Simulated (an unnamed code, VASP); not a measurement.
# TiS2: VASP beside the unnamed code, part 2 of 2

One calculation is typed for both programs; each brings its own data sets. How far apart do they land? The cell is taken from a series of runs on this material, whose earlier steps may have relaxed, scaled, displaced or heated it; both programs get it as it stands.

VASP 6.6.1 and the unnamed code.

So far: Starting point; VASP: zone-centre phonons, PBE with D3(BJ).

### Step 3. The unnamed code: zone-centre phonons, PBE with D3(BJ)

Level of this step: the unnamed code beside VASP: Kohn-Sham DFT, plane waves, PBE with D3(BJ) (unnamed code).

The unnamed code runs on its PAW soft_1 files.

The same cell, functional, mesh and smearing now go to the unnamed code, which takes its cutoff from its data sets.

Contents of input.yaml:

```yaml
crystal:
  lattice:
    - [3.3605581282, 0.0, 0.0]
    - [-1.6802790641, 2.9103287099, 0.0]
    - [0.0, 0.0, 5.5231437329]
  atoms:
    - { symbol: S, position: [0.3333333333, 0.6666666667, 0.2585193896] }
    - { symbol: S, position: [0.6666666667, 0.3333333333, 0.7414806104] }
    - { symbol: Ti, position: [0.0, 0.0, 0.0] }
kpoints:
  mp_grid: { grid: [15, 15, 8] }
hamiltonian:
  xc: pbe
  dispersion: d3bj
  pseudopotentials: { kind: paw, paw: { folder: soft_1 } }
scf:
  occupations: { method: methfessel_paxton, width: 0.2 }
output:
  eigenvalues: true
phonons:
  method: dfpt
```

Run with:

```bash
> dft run input.yaml --threads 4 --pin off --max-ram 10240MiB --backend cpu --events-out ev --progress --plain --runs-dir out
```

Numbers of over 12 decimals in the logs are rounded to 6 here.

The program printed:

```text
Engine: dft, x86_64-unknown-linux-gnu
Pseudopotentials: kind: paw
Pseudopotential: S, paw, valence charge 6, recommended cutoff 420 eV (normal), soft_1/S.paw
Pseudopotential: Ti, paw, valence charge 12, recommended cutoff 420 eV (normal), soft_1/Ti.paw
Functional definition: PBE
  parameter kappa = 0.804
  parameter beta = 0.066725
  exchange = pbe_x(kappa = kappa, mu = beta*pi^2/3)
  correlation = pbe_c(beta = beta)
Crystal: 3 atoms, lattice volume = 54.018 Å³
Basis set: ecut = 420 eV, 1099 PW (Γ), exchange–correlation on 48×48×80 points (8 copies of the dense FFT grid, shifted against one another)
Bands: 16, of which v1, the nominal top of the filled ones, is band 12 counted from 1 (11 counted from 0)
Symmetry: 12 space group operations
k-points: 488 of 1800 (irreducible under 2 space group operations, time reversal used)
Non-local potential: S, projectors of the file, l = 0: 2, l = 1: 2, l = 2: 1
Non-local potential: Ti, projectors of the file, l = 0: 3, l = 1: 2, l = 2: 3, l = 3: 1
PAW form: soft (Blöchl's): semilocal exchange-correlation on the pseudo side does not see the compensation charge
PAW one-centre angular grid: S, 110 points (default); XC on 64 Gauss nodes
PAW one-centre angular grid: Ti, 590 points (default); XC on 64 Gauss nodes
Initial density: superposition of atomic densities (chi_scale 0.1, normalization cell, long waves kept (reshape's long-wave potential 0.05 eV rms))
Initial wavefunctions: pseudopotential atomic-orbital guess
Functional: x = pbe(κ = 0.804, μ = 0.219515), c = pbe(β = 0.066725)
SCF iter   1: F=—  HF=-4310.601457 eV  |F-HF|=—  |Δ(HF+E_count)|=         —  Δρ=9.22e-2  dr2=1.42e1  ethr=3.10e-3  ⟨swp⟩=5.5  Hψ=42134  notcnv=0
preconditioner: auto → Kerker (q_TF=auto, 2.383 Å⁻¹)  [metal: Δε(μ)=0.012 eV  Ē_g=6.538 eV  σ=0.200 eV  W_gap=0.05  n_scr=10 (ndim 8)  ℏωp=20.2 eV  f_vac=0.000  D(μ)=1.36/eV (n_scr^D=2)]
SCF iter   2: F=—  HF=-4309.492927 eV  |F-HF|=—  |Δ(HF+E_count)|=    1.11e0  S|Δr|=    0.00e0  Δρ=4.77e-2  dr2=4.68e0  ethr=3.10e-3  ⟨swp⟩=2.7  Hψ=13962  notcnv=0
SCF iter   3: F=—  HF=-4308.861869 eV  |F-HF|=—  |Δ(HF+E_count)|=   6.31e-1  S|Δr|=    0.00e0  Δρ=9.83e-3  dr2=1.68e-1  ethr=3.10e-3  ⟨swp⟩=3.1  Hψ=13700  notcnv=0
SCF iter   4: F=—  HF=-4308.840330 eV  |F-HF|=—  |Δ(HF+E_count)|=   2.15e-2  S|Δr|=    0.00e0  Δρ=3.76e-3  dr2=1.23e-2  ethr=7.02e-4  ⟨swp⟩=1.5  Hψ=11443  notcnv=0
SCF iter   5: F=—  HF=-4308.841775 eV  |F-HF|=—  |Δ(HF+E_count)|=   1.44e-3  S|Δr|=    0.00e0  Δρ=1.51e-3  dr2=1.79e-3  ethr=5.11e-5  ⟨swp⟩=2.0  Hψ=10779  notcnv=0
SCF iter   6: F=—  HF=-4308.842295 eV  |F-HF|=—  |Δ(HF+E_count)|=   5.20e-4  S|Δr|=    0.00e0  Δρ=4.46e-4  dr2=1.45e-4  ethr=7.47e-6  ⟨swp⟩=2.0  Hψ=10687  notcnv=0
SCF iter   7: F=—  HF=-4308.842332 eV  |F-HF|=—  |Δ(HF+E_count)|=   3.71e-5  S|Δr|=    0.00e0  Δρ=9.28e-5  dr2=6.92e-6  ethr=6.02e-7  ⟨swp⟩=2.4  Hψ=12669  notcnv=0
SCF iter   8: F=—  HF=-4308.842336 eV  |F-HF|=—  |Δ(HF+E_count)|=   3.48e-6  S|Δr|=    0.00e0  Δρ=2.14e-5  dr2=3.12e-7  ethr=2.88e-8  ⟨swp⟩=2.2  Hψ=11457  notcnv=0
SCF iter   9: F=—  HF=-4308.842336 eV  |F-HF|=—  |Δ(HF+E_count)|=   1.17e-7  S|Δr|=    0.00e0  Δρ=8.35e-6  dr2=5.40e-8  ethr=1.30e-9  ⟨swp⟩=2.1  Hψ=11439  notcnv=0
SCF iter  10: F=—  HF=-4308.842336 eV  |F-HF|=—  |Δ(HF+E_count)|=   2.05e-9  S|Δr|=    0.00e0  Δρ=9.10e-7  dr2=4.36e-10  ethr=2.25e-10  ⟨swp⟩=2.4  Hψ=10963  notcnv=0
SCF iter  11: F=—  HF=-4308.842336 eV  |F-HF|=—  |Δ(HF+E_count)|=  6.23e-10  S|Δr|=    0.00e0  Δρ=2.85e-7  dr2=4.79e-11  ethr=1.82e-12  ⟨swp⟩=2.4  Hψ=14274  notcnv=0
SCF iter  12: F=-4308.842336 eV  HF=-4308.842336 eV  |F-HF|=5.46e-12  |Δ(HF+E_count)|=  4.64e-11  S|Δr|=    0.00e0  Δρ=6.41e-8  dr2=2.51e-12  ethr=1.00e-12  ⟨swp⟩=7.2  Hψ=36631  notcnv=0
the search or the solves at the SCF's close seem to have found levels that the self-consistency loop had missed (the run counts 12). By its estimate they hold under 1e-12 electrons; where the run keeps them, the occupations were computed again with them
SCF 1 converged in 12 iterations: F = -4308.842336 eV  dr2 = 2.51e-12
  greatest PAW one-centre occupation: 0.999 electrons in one spin orbital (limit 2), on the Ti atom at site 2 (counted from 0), in its partial waves of l = 0
DFPT response loops at Γ: preconditioner auto → Kerker (q_TF=auto, 2.383 Å⁻¹) (partly filled bands, converged f_vac=0.003); β = 1.00, the filter's whole step (`scf.mixing.beta` (0.50) is not read by the response loops under this deck's `scf.mixing.preconditioner`; to damp them name `kerker` or `kerker_dos`, under which they read `scf.mixing.beta`, and type it under 1.00, their step now; both keys bind the ground state too); Broyden in place of MSR1
SCF converged after 12 iterations
Stability not checked: this state was not tested for a lower state beside it, because cold or Methfessel-Paxton smearing, or corrected tetrahedra, fill the levels in a way that the test cannot read (fill_not_monotonic; see scf.lower_state_search)
Free energy (F): -4308.842336 eV
Harris-Foulkes:  -4308.842336 eV  (|F-HF|=5.46e-12)
Internal energy: -4308.844568 eV  (E = F + TS)
E sigma→0 (E₀):  -4308.842894 eV
Entropy (-TS):   0.002232 eV (0.744 meV/atom)
Fermi energy:    8.634767 eV
--- Per-component energies (eV) ---
  E_band       = -195.664856
  E_kinetic    = 491.784473
  E_local      = -1543.985351  (includes V_loc(G=0)·N_el)
  E_nonlocal   = 128.235587
  E_hartree    = 615.716129
  E_xc         = -294.961811
  E_vxc        = -312.216277  (∫ρ·V_xc dr)
  E_paw        = -2257.967383  (= ΣΔE_a)
  E_vpaw       = -190.915466  (= ΣTr[D̂ρ^β])
  E_aug_tail   = -0.000072  (compensation charges beyond the density's cutoff)
  E_ewald      = -1446.437125
  E_disp       = -1.229014  (pairwise vdW)
  E_smearing   = 0.002232  (= −TS)
  E_closure    = -0.000000  (closes the sum)
  Σ components = -4308.842336   (vs F -4308.842336, Δ=0.00e0)
--- Band table (eV; the first three rows and the last of 488) ---
  k-point 0: bands = [... 8 lower, 5.8484, 8.7989, 8.7989, 8.8042, 9.1767, 9.1767, 9.5172, 12.1096]
  k-point 1: bands = [... 8 lower, 5.8576, 8.3146, 8.7584, 8.7584, 9.1738, 9.1738, 9.7828, 12.1723]
  k-point 2: bands = [... 8 lower, 5.8804, 7.4476, 8.6652, 8.6652, 9.1649, 9.1649, 10.0533, 12.3235]
  k-point 487: bands = [... 8 lower, 5.2357, 5.5626, 5.9951, 6.7982, 9.6563, 10.2994, 10.5446, 11.6213]
--- Phonons (Γ-DFPT): 4 representative perturbations + reference, on 488 of 1800 k-points (Σ response iterations 12) ---
  k mesh reduced under 2 symmetry operations, with k and −k counted as one. Each operation leaves every solved perturbation unchanged. A smaller set is not used because it would not reduce the number of displacements times k-points to solve
  ASR residual: 3.690e-5 → 0.000e0 eV/Å²; symmetrization residual: 8.188e-6 eV/Å²
  pairwise dispersion correction: d3bj (s6 = 1.0, s8 = 0.7875, a1 = 0.4289, a2_bohr = 4.4407), with the weights of each atom's references fixed at the reference crystal's, and the forces and stress that the weights' published response gives there kept as a pressure on the atom's counted neighbours (hamiltonian.dispersion)
  ASR residual per site (eV/Å²): 3.69e-5 3.69e-5 4.69e-6
  Γ frequencies (cm⁻¹): 0.00 0.00 0.00 168.01 168.01 243.05 243.05 341.87 380.39
  non-analytic LO–TO correction: not included (Born effective charges unavailable; polar crystals: no LO–TO splitting at Γ)
```

Wall time 2.3 min (4 threads of Intel Xeon at 2.50GHz (Skylake/Cascade Lake), shared host); peak memory 1.5 GiB.

### Step 4. Differences

Known differences besides the potentials themselves: the cutoff is 420 eV in the unnamed code and 500 eV in VASP; the unnamed code takes the dispersion share of the force constants at frozen C6 weights, VASP differentiates the full forces; VASP uses finite displacements, the unnamed code perturbation theory. Total energies have different zeros and are not compared.

Both answers:

```csv
quantity,unnamed code,VASP,difference
optical mode 1 to 2 (cm⁻¹),168.0,168.5,-0.30 %
optical mode 3 to 4 (cm⁻¹),243.1,243.2,-0.07 %
optical mode 5 (cm⁻¹),341.9,342.0,-0.03 %
optical mode 6 (cm⁻¹),380.4,381.6,-0.31 %
```

Modes are paired by rising frequency, not by their patterns, so a pair may set unlike modes beside each other; they are those without the splitting of longitudinal modes.

### Step 5. What came out

- r.m.s. difference of the optical zone-centre modes, each program's sorted by frequency (zone-centre phonons, PBE with D3(BJ)): 0.58 cm⁻¹

The r.m.s. difference of the optical zone-centre modes, each program's sorted by frequency is 0.58 cm⁻¹ (zone-centre phonons, PBE with D3(BJ)). How closely two codes agree says nothing of how well the functional describes the real material.

[Lines on the potential files, build, host, timing and source positions are cut from VASP's logs without a mark.]

[Logs are printed without paths, hosts, clocks, repeated set-up lines and the standing remarks that a program may print on its own settings, such as how far it seeks lower states.]

[Hosts, paths, dates, database ids (printed as entryN), source tags and the programs' standing remarks are cut or masked in the printed files.]

[VASP runs that did not converge can be left out without a line of their own.]
